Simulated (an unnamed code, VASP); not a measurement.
# Na14Al16Si27Sn2O89 (glassy 61SiO2-18Al2O3-16Na2O-5SnO2 (mol %)): VASP beside the unnamed code

One calculation is typed for both programs; each brings its own data sets. How far apart do they land? Of the first pair: The structure shown is the start of the unnamed-code relaxation below; VASP solves that cell, so the two are compared at the walk's first step.

Main program and level: unnamed code; plane waves, with VASP 6.6.1 beside it; PBE.

### 1. The structure

The cell holds 148 atoms: 27 Si, 16 Al, 14 Na, 2 Sn and 89 O. Its edges and angles: a = 12.861 Å, b = 12.694 Å, c = 12.356 Å, α = 90.0°, β = 90.3°, γ = 90.7°. As first built, before any earlier steps moved the atoms or strained the cell (in the runner's words): 148 atoms (27 Si, 16 Al, 14 Na, 2 Sn, 89 O) placed at random at 2.66 g/cm^3, melted at 4000 K for 10 ps at fixed volume with the Morse and Coulomb pair potential with partial charges (Pedone, Malavasi, Menziani, Cormack and Segre, J. Phys. Chem. B 110, 11780 (2006)). Quenched from 4000 K to 300 K at 25 K/ps and fixed volume, held 10 ps at zero pressure.

### 2. The unnamed code: relaxation, PBE

The unnamed code runs on its default PAW (the set named soft_2) files.

The two programs are compared at the cell with which this relaxation starts, whose forces are those of its first step.

input.yaml reads:

```yaml
crystal:
  lattice:
    - [12.86033, -0.08306, -0.03473]
    - [-0.08389, 12.69363, 0.00054]
    - [-0.03508, 0.00054, 12.35566]
  atoms:
    - { symbol: Si, position: [0.9679, 0.82492, 0.80584] }
    - { symbol: Si, position: [0.33981, 0.53391, 0.07028] }
    - { symbol: Si, position: [0.15344, 0.68005, 0.02904] }
    - { symbol: Si, position: [0.40837, 0.40162, 0.86907] }
    - { symbol: Si, position: [0.12415, 0.91145, 0.1282] }
    - { symbol: Si, position: [0.52141, 0.11999, 0.18736] }
    - { symbol: Si, position: [0.06677, 0.04023, 0.54093] }
    - { symbol: Si, position: [0.96551, 0.47264, 0.53745] }
    - { symbol: Si, position: [0.05063, 0.39366, 0.08159] }
    - { symbol: Si, position: [0.55407, 0.87768, 0.97859] }
    - { symbol: Si, position: [0.77778, 0.24209, 0.80369] }
    - { symbol: Si, position: [0.89549, 0.22433, 0.1579] }
    - { symbol: Si, position: [0.96291, 0.05979, 0.7789] }
    - { symbol: Si, position: [0.67982, 0.17544, 0.57373] }
    - { symbol: Si, position: [0.53617, 0.66092, 0.11298] }
    - { symbol: Si, position: [0.28964, 0.97851, 0.50275] }
    - { symbol: Si, position: [0.18497, 0.59179, 0.58249] }
    - { symbol: Si, position: [0.81238, 0.7435, 0.23722] }
    - { symbol: Si, position: [0.23855, 0.75567, 0.40297] }
    - { symbol: Si, position: [0.45623, 0.73787, 0.3319] }
    - { symbol: Si, position: [0.66801, 0.4576, 0.11795] }
    - { symbol: Si, position: [0.90666, 0.00409, 0.20716] }
    - { symbol: Si, position: [0.91248, 0.66853, 0.00917] }
    - { symbol: Si, position: [0.23436, 0.24092, 0.11971] }
    - { symbol: Si, position: [0.60724, 0.79772, 0.74004] }
    - { symbol: Si, position: [0.36476, 0.94471, 0.85075] }
    - { symbol: Si, position: [0.81608, 0.78902, 0.62607] }
    - { symbol: Al, position: [0.62147, 0.90818, 0.28778] }
    - { symbol: Al, position: [0.11799, 0.29151, 0.50643] }
    - { symbol: Al, position: [0.49984, 0.00075, 0.65548] }
[... 112 atom lines left out ...]
    - { symbol: O, position: [0.16289, 0.79432, 0.09083] }
    - { symbol: O, position: [0.9185, 0.94629, 0.82428] }
    - { symbol: O, position: [0.50646, 0.65814, 0.23954] }
    - { symbol: O, position: [0.01549, 0.46067, 0.18993] }
    - { symbol: O, position: [0.23416, 0.6441, 0.47088] }
    - { symbol: O, position: [0.91922, 0.46979, 0.40269] }
kpoints:
  mp_grid: { grid: [1, 1, 1] }
hamiltonian:
  xc: pbe
scf:
  occupations: { method: gaussian, width: 0.05 }
output:
  forces: true
  eigenvalues: true
  stress: true
relax:
  f_tol: 0.05
  max_steps: 70
```

On the command line:

```sh
$ dft run input.yaml --threads 4 --pin off --max-ram 8192MiB --backend cpu --events-out ev --progress --plain --runs-dir out
```

Numbers of over 12 decimals in the logs are rounded to 6 here.

What it wrote:

```text
Warning: output.stress: scf.convergence.dr2_threshold = 1e-7 eV (the SCF's general default) is looser than the 1.08e-8 eV advised for a printed stress (1e-10 eV for each atom of the cell: 148, of which 108 are counted). What an SCF threshold leaves in a stress goes as its square root, and in the free energy as the threshold itself, and one threshold admits the most on a small cell: [figures from the program's tests c [...]
Engine: dft, aarch64-unknown-linux-gnu
Pseudopotentials: kind: paw
Pseudopotential: Si, paw, valence charge 4, recommended cutoff 420 eV (normal), Si.paw
Pseudopotential: Al, paw, valence charge 3, recommended cutoff 420 eV (normal), Al.paw
Pseudopotential: Na, paw, valence charge 9, recommended cutoff 420 eV (normal), Na.paw
Pseudopotential: Sn, paw, valence charge 14, recommended cutoff 420 eV (normal), Sn.paw
Pseudopotential: O, paw, valence charge 6, recommended cutoff 420 eV (normal), O.paw
Functional definition: PBE
  parameter kappa = 0.804
  parameter beta = 0.066725
  exchange = pbe_x(kappa = kappa, mu = beta*pi^2/3)
  correlation = pbe_c(beta = beta)
Crystal: 148 atoms, lattice volume = 2016.889 Å³
Basis set: ecut = 420 eV, 39459 PW (Γ), exchange–correlation on 180×180×180 points (8 copies of the dense FFT grid, shifted against one another)
Bands: 570, of which v1, the nominal top of the filled ones, is band 422 counted from 1 (421 counted from 0)
Symmetry: 1 space group operations
Space group: P1 (ITA 1), of the structure as read, at distance tolerance 1.3e-4 Å
k-points: 1
Non-local potential: Si, projectors of the file, l = 0: 2, l = 1: 2, l = 2: 2
Non-local potential: Al, projectors of the file, l = 0: 2, l = 1: 2, l = 2: 1
Non-local potential: Na, projectors of the file, l = 0: 3, l = 1: 2, l = 2: 1
Non-local potential: Sn, projectors of the file, l = 0: 2, l = 1: 2, l = 2: 2, l = 3: 2
Non-local potential: O, projectors of the file, l = 0: 2, l = 1: 2, l = 2: 1
PAW form: soft (Blöchl's): semilocal exchange-correlation on the pseudo side does not see the compensation charge
PAW one-centre angular grid: Si, 110 points (default); XC on 64 Gauss nodes
PAW one-centre angular grid: Al, 110 points (default); XC on 64 Gauss nodes
PAW one-centre angular grid: Na, 110 points (default); XC on 64 Gauss nodes
PAW one-centre angular grid: Sn, 590 points (default); XC on 64 Gauss nodes
PAW one-centre angular grid: O, 110 points (default); XC on 64 Gauss nodes
Initial density: superposition of atomic densities (neutral atoms: chi_scale 0, normalization atom), corrected by the library's trained network
Initial wavefunctions: pseudopotential atomic-orbital guess
Functional: x = pbe(κ = 0.804, μ = 0.219515), c = pbe(β = 0.066725)
SCF iter   1: F=—  HF=-109294.019455 eV  |F-HF|=—  |Δ(HF+E_count)|=         —  Δρ=1.96e-3  dr2=1.39e-1  ethr=1.77e-3  ⟨swp⟩=5.0  Hψ=2390  notcnv=0  defer=136
preconditioner: auto → Resta (q_TF=auto, 2.360 Å⁻¹)  ε∞=2.9  [insulator: Δε(μ)=2.676 eV  Ē_g=17.317 eV  σ=0.050 eV  W_gap=1.00  n_scr=460 (ndim 8)  ℏωp=23.6 eV  f_vac=0.149  D(μ)=0.00/eV (n_scr^D=0)  ε∞_Penn≈2.9]
SCF iter   2: F=—  HF=-109294.005150 eV  |F-HF|=—  |Δ(HF+E_count)|=   1.43e-2  Δρ=1.09e-3  dr2=3.36e-2  ethr=1.64e-5  ⟨swp⟩=2.0  Hψ=1044  notcnv=0  defer=141
SCF iter   3: F=—  HF=-109294.008358 eV  |F-HF|=—  |Δ(HF+E_count)|=   3.21e-3  Δρ=5.68e-4  dr2=9.76e-3  ethr=3.99e-6  ⟨swp⟩=3.0  Hψ=739  notcnv=0  defer=141
SCF iter   4: F=—  HF=-109294.007341 eV  |F-HF|=—  |Δ(HF+E_count)|=   1.02e-3  Δρ=2.13e-4  dr2=1.03e-3  ethr=1.16e-6  ⟨swp⟩=2.0  Hψ=853  notcnv=0  defer=141
SCF iter   5: F=—  HF=-109294.007353 eV  |F-HF|=—  |Δ(HF+E_count)|=   1.18e-5  Δρ=1.50e-4  dr2=4.22e-4  ethr=1.22e-7  ⟨swp⟩=2.0  Hψ=800  notcnv=0  defer=141
SCF iter   6: F=-109294.007326 eV  HF=-109294.007324 eV  |F-HF|=1.92e-6  |Δ(HF+E_count)|=   2.86e-5  Δρ=3.66e-5  dr2=2.62e-5  ethr=7.41e-9  ⟨swp⟩=15.0  Hψ=3717  notcnv=0
SCF 1 converged in 6 iterations: F = -109294.007326 eV  dr2 = 2.62e-5
[...]
- { symbol: Al, position: [0.992386, 0.387994, 0.309752] }
    - { symbol: Al, position: [0.783582, 0.981719, 0.450231] }
    - { symbol: Na, position: [0.397278, 0.149451, 0.972220] }
    - { symbol: Na, position: [0.404189, 0.736131, 0.612852] }
    - { symbol: Na, position: [0.438733, 0.176925, 0.469921] }
    - { symbol: Na, position: [0.532581, 0.246754, 0.743245] }
    - { symbol: Na, position: [0.246555, 0.137309, 0.711200] }
    - { symbol: Na, position: [0.000995312, 0.290566, 0.878392] }
    - { symbol: Na, position: [0.196754, 0.499054, 0.271520] }
    - { symbol: Na, position: [0.711646, 0.248365, 0.311672] }
    - { symbol: Na, position: [0.628282, 0.785098, 0.495272] }
    - { symbol: Na, position: [0.792784, 0.872230, 0.970544] }
    - { symbol: Na, position: [0.185637, 0.499017, 0.847870] }
    - { symbol: Na, position: [0.362727, 0.847914, 0.141930] }
    - { symbol: Na, position: [0.904155, 0.213267, 0.580934] }
    - { symbol: Na, position: [0.073145, 0.162119, 0.313516] }
    - { symbol: Sn, position: [0.563970, 0.406507, 0.499456] }
    - { symbol: Sn, position: [0.447676, 0.353863, 0.225290] }
    - { symbol: O, position: [0.836276, 0.351860, 0.834495] }
    - { symbol: O, position: [0.010401, 0.357120, 0.570725] }
    - { symbol: O, position: [0.430194, 0.914352, 0.966086] }
    - { symbol: O, position: [0.770773, 0.108794, 0.516739] }
    - { symbol: O, position: [0.636744, 0.263638, 0.487598] }
    - { symbol: O, position: [0.619221, 0.036911, 0.216494] }
    - { symbol: O, position: [0.479089, 0.419704, 0.366111] }
    - { symbol: O, position: [0.228587, 0.594534, 0.091831] }
    - { symbol: O, position: [0.638447, 0.968857, 0.00910455] }
    - { symbol: O, position: [0.785789, 0.629198, 0.284690] }
    - { symbol: O, position: [0.360094, 0.271286, 0.118049] }
    - { symbol: O, position: [0.574082, 0.164831, 0.071901] }
    - { symbol: O, position: [0.579732, 0.109759, 0.623421] }
    - { symbol: O, position: [0.706856, 0.402001, 0.00414511] }
    - { symbol: O, position: [0.391638, 0.015590, 0.569597] }
    - { symbol: O, position: [0.631609, 0.579877, 0.096314] }
    - { symbol: O, position: [0.159986, 0.341251, 0.134389] }
    - { symbol: O, position: [0.444606, 0.021817, 0.784891] }
    - { symbol: O, position: [0.335286, 0.455835, 0.963534] }
    - { symbol: O, position: [0.032486, 0.953800, 0.453084] }
    - { symbol: O, position: [0.196540, 0.677641, 0.678756] }
    - { symbol: O, position: [0.557489, 0.683266, 0.717600] }
    - { symbol: O, position: [0.209288, 0.180844, 0.00617711] }
    - { symbol: O, position: [0.070261, 0.431363, 0.962495] }
[...]
- { symbol: O, position: [0.657983, 0.944605, 0.415888] }
    - { symbol: O, position: [0.681311, 0.217963, 0.885862] }
    - { symbol: O, position: [0.161567, 0.794072, 0.091312] }
    - { symbol: O, position: [0.919442, 0.946834, 0.824692] }
    - { symbol: O, position: [0.504787, 0.658619, 0.240091] }
    - { symbol: O, position: [0.016161, 0.459178, 0.189816] }
    - { symbol: O, position: [0.232833, 0.644902, 0.470309] }
    - { symbol: O, position: [0.919006, 0.469968, 0.402668] }
```

Run time: 3.8 min. Hardware: 4 threads of Arm Neoverse V1, shared host; peak memory 3.2 GiB.

Reading the cycles: dr2 is the Hartree energy of the density residual (eV), the measure of convergence; HF is the Harris–Foulkes estimate of the energy, which meets the free energy F at convergence.

### 3. VASP: single point, PBE, start cell, pair 1

The same cell, functional, mesh and smearing now go to VASP, with its own data sets.

Lines of VASP's logs that name or quote its potential files are left out.

INCAR reads:

```
SYSTEM = Na14Al16Si27Sn2O89
PREC = Accurate
ENCUT = 520
EDIFF = 1E-06
NELM = 120
ISMEAR = 0
SIGMA = 0.05
LREAL = Auto
ALGO = Normal
GGA = PE
NBANDS = 511
LORBIT = 11
LWAVE = .FALSE.
LCHARG = .FALSE.
ISIF = 2
LASPH = .TRUE.
GGA_COMPAT = .FALSE.
EFERMI = MIDGAP
```

POSCAR reads:

```
Na14Al16Si27Sn2O89
1.0
   12.8603300000     -0.0830600000     -0.0347300000
   -0.0838900000     12.6936300000      0.0005400000
   -0.0350800000      0.0005400000     12.3556600000
Si Al Na Sn O
27 16 14 2 89
Direct
    0.9678967456      0.8249222918      0.8058387489
    0.3398089484      0.5339124098      0.0702765576
    0.1534383765      0.6800520349      0.0290362220
    0.4083704847      0.4016227000      0.8690726218
    0.1241538195      0.9114526725      0.1282019477
    0.5214126314      0.1199898972      0.1873589809
    0.0667673771      0.0402291227      0.5409259487
    0.9655120447      0.4726390486      0.5374522290
    0.0506275003      0.3936589502      0.0815938377
    0.5540727144      0.8776837547      0.9785935350
    0.7777795788      0.2420874392      0.8036868575
    0.8954870088      0.2243325104      0.1579016519
    0.9629099408      0.0597905165      0.7788988670
    0.6798226814      0.1754388821      0.5737302180
    0.5361688210      0.6609199395      0.1129817627
    0.2896367367      0.9785132969      0.5027518309
    0.1849702763      0.5917888806      0.5824864436
    0.8123814963      0.7435027103      0.2372202309
    0.2385498193      0.7556700757      0.4029713324
    0.4562280090      0.7378673455      0.3319002263
    0.6680097528      0.4576012691      0.1179502248
    0.9066571467      0.0040882771      0.2071589858
    0.9124808487      0.6685310432      0.0091722703
    0.2343571218      0.2409161964      0.1197110578
    0.6072380025      0.7977180340      0.7400380561
    0.3647570651      0.9447130031      0.8507483913
    0.8160796467      0.7890213830      0.6260706732
    0.6214678973      0.9081770717      0.2877784889
    0.1179923284      0.2915105429      0.5064270511
    0.4998361125      0.0007533251      0.6554776436
[... 112 atom lines left out ...]
    0.1628901873      0.7943181432      0.0908270578
    0.9184989691      0.9462892344      0.8242771712
    0.5064577651      0.6581361700      0.2395366888
    0.0154901432      0.4606707498      0.1899282766
    0.2341582265      0.6441021921      0.4708760600
    0.9192172294      0.4697893929      0.4026875722
```

KPOINTS reads:

```
Automatic mesh
0
Gamma
1 1 1
0 0 0
```

Potentials, in the order of the species: Si, Al, Na_pv, Sn_d and O (PBE family, release 64).

On the command line:

```sh
$ export OMP_NUM_THREADS=3
$ mpirun -np 1 vasp_gam
```

What it wrote:

```text
[banner, memory and clock lines left out]
running    1 mpi-ranks, on    1 nodes
[...]
Offloading initialized ...    1 GPUs detected
[...]
LDA part: xc-table for (Slater+PW92), standard interpolation
 POSCAR, INCAR and KPOINTS ok, starting setup
[...]
entering main loop
       N       E                     dE             d eps       ncg     rms          rms(c)
DAV:   1     0.108918483643E+05    0.10892E+05   -0.42874E+05  1022   0.177E+03
DAV:   2     0.472153365800E+03   -0.10420E+05   -0.98511E+04  1150   0.476E+02
DAV:   3    -0.111209560442E+04   -0.15842E+04   -0.15480E+04  1133   0.205E+02
DAV:   4    -0.121532644822E+04   -0.10323E+03   -0.10198E+03  1276   0.566E+01
[...]
DAV:  18    -0.106315444519E+04    0.43153E-05   -0.68553E-05  1204   0.179E-02    0.101E-02
DAV:  19    -0.106315444418E+04    0.10097E-05   -0.14410E-05  1220   0.759E-03    0.523E-03
DAV:  20    -0.106315444378E+04    0.40049E-06   -0.34113E-06  1036   0.609E-03
   1 F= -.10631544E+04 E0= -.10631544E+04  d E =0.000000E+00
```

From OUTCAR (step 3):

```text
  Total      -33.1107164     -8.9505703     -8.6713216     -0.0104999     -0.5716927     -0.9654382
  in kB      -26.3025061     -7.1101582     -6.8883285     -0.0083409     -0.4541415     -0.7669253
  external PRESSURE =     -13.4336643 kB  Pullay stress =       0.0000000 kB

 POSITION                                       TOTAL-FORCE (eV/Angst)
[...]
9.07290      5.03070      0.02460        -0.072864     -0.001013      0.012236
      5.02520      0.16460      7.02420        -0.103030     -0.093589     -0.009192
      8.10310      7.30490      1.15860        -0.217772      0.153071      0.034594
      2.02560      4.33210      1.65650        -0.112929     -0.000051     -0.080724
      5.72160      0.24150      9.68990        -0.106717     -0.074481      0.031331
      4.21680      5.74470     11.90900         0.081908     -0.024066     -0.097138
      0.31590     12.11310      5.58480        -0.004288     -0.025025     -0.013123
      2.46610      8.58180      8.38520        -0.014755      0.029197      0.031462
      7.06880      8.62410      8.85420         0.069395     -0.024565      0.018458
      2.66170      2.27770      0.07500         0.003038     -0.045561     -0.021201
      0.83540      5.49850     11.88830         0.018567      0.011981     -0.078463
     12.71330      0.52280      7.99160         0.095550     -0.003475     -0.091559
     11.59540      3.51330      3.38930         0.063312      0.102446      0.052121
      7.20660      4.74070      1.44170         0.171077      0.084076      0.005683
[...]
-----------------------------------------------------------------------------------
    total drift:                               -0.002690     -0.002041      0.036849

  FREE ENERGIE OF THE ION-ELECTRON SYSTEM (eV)
  ---------------------------------------------------
  free  energy   TOTEN  =     -1063.1544437841 eV

  energy  without entropy=    -1063.1544437841  energy(sigma->0) =    -1063.15444378

[... 3 further parts left out ...]
[key lines of the parts left out:]
E-fermi :   3.0372
```

The run ends at a pressure of -1.34 GPa, with forces up to 0.37 eV/Å.

### 4. Side by side

Known differences besides the potentials themselves: the data sets hold 844 valence electrons in the unnamed code (on its default PAW (the set named soft_2) files) and 816 in VASP; the cutoff is 420 eV in the unnamed code and 520 eV in VASP (PREC = Accurate, projectors in real space). Total energies have different zeros and are not compared.

Forces on 10 of the 148 atoms, those with the largest forces and the largest differences (eV/Å; atoms numbered as in POSCAR):

```
atom         unnamed x, y, z            VASP x, y, z
 Si1    0.408, 0.019, -0.009     0.373, 0.017, 0.023
 Si3   -0.314, -0.155, 0.058   -0.308, -0.172, 0.112
Si19   -0.191, 0.092, -0.260   -0.178, 0.071, -0.253
Si20   -0.201, 0.042, -0.008   -0.228, 0.020, -0.081
Si23    0.301, -0.080, 0.106    0.304, -0.058, 0.104
Si25    0.288, 0.043, -0.125    0.297, 0.062, -0.087
 O70   -0.315, -0.045, 0.055   -0.305, -0.057, 0.039
 O83   -0.002, -0.031, 0.012    0.019, 0.012, -0.078
O105  -0.362, -0.142, -0.005  -0.308, -0.146, -0.008
O122   -0.003, 0.030, -0.004    0.007, -0.001, 0.085
```

The forces differ by 24 meV/Å r.m.s., which is 24.9 % of the r.m.s. force of 0.096 eV/Å (both taken over all components).

### 5. The unnamed code: relaxation, PBE

This run makes the geometry at which the two programs are then compared.

The structure compared here is the end of the unnamed-code relaxation.

This is the run of step 2 again, met here at its other cell.

[end of part 1 of 2]

[Lines on the potential files, build, host, timing and source positions are cut from VASP's logs without a mark.]

[Logs are printed without paths, hosts, clocks, repeated set-up lines and the standing remarks that a program may print on its own settings, such as how far it seeks lower states.]

[Hosts, paths, dates, database ids (printed as entryN), source tags and the programs' standing remarks are cut or masked in the printed files.]

[VASP runs that did not converge can be left out without a line of their own.]
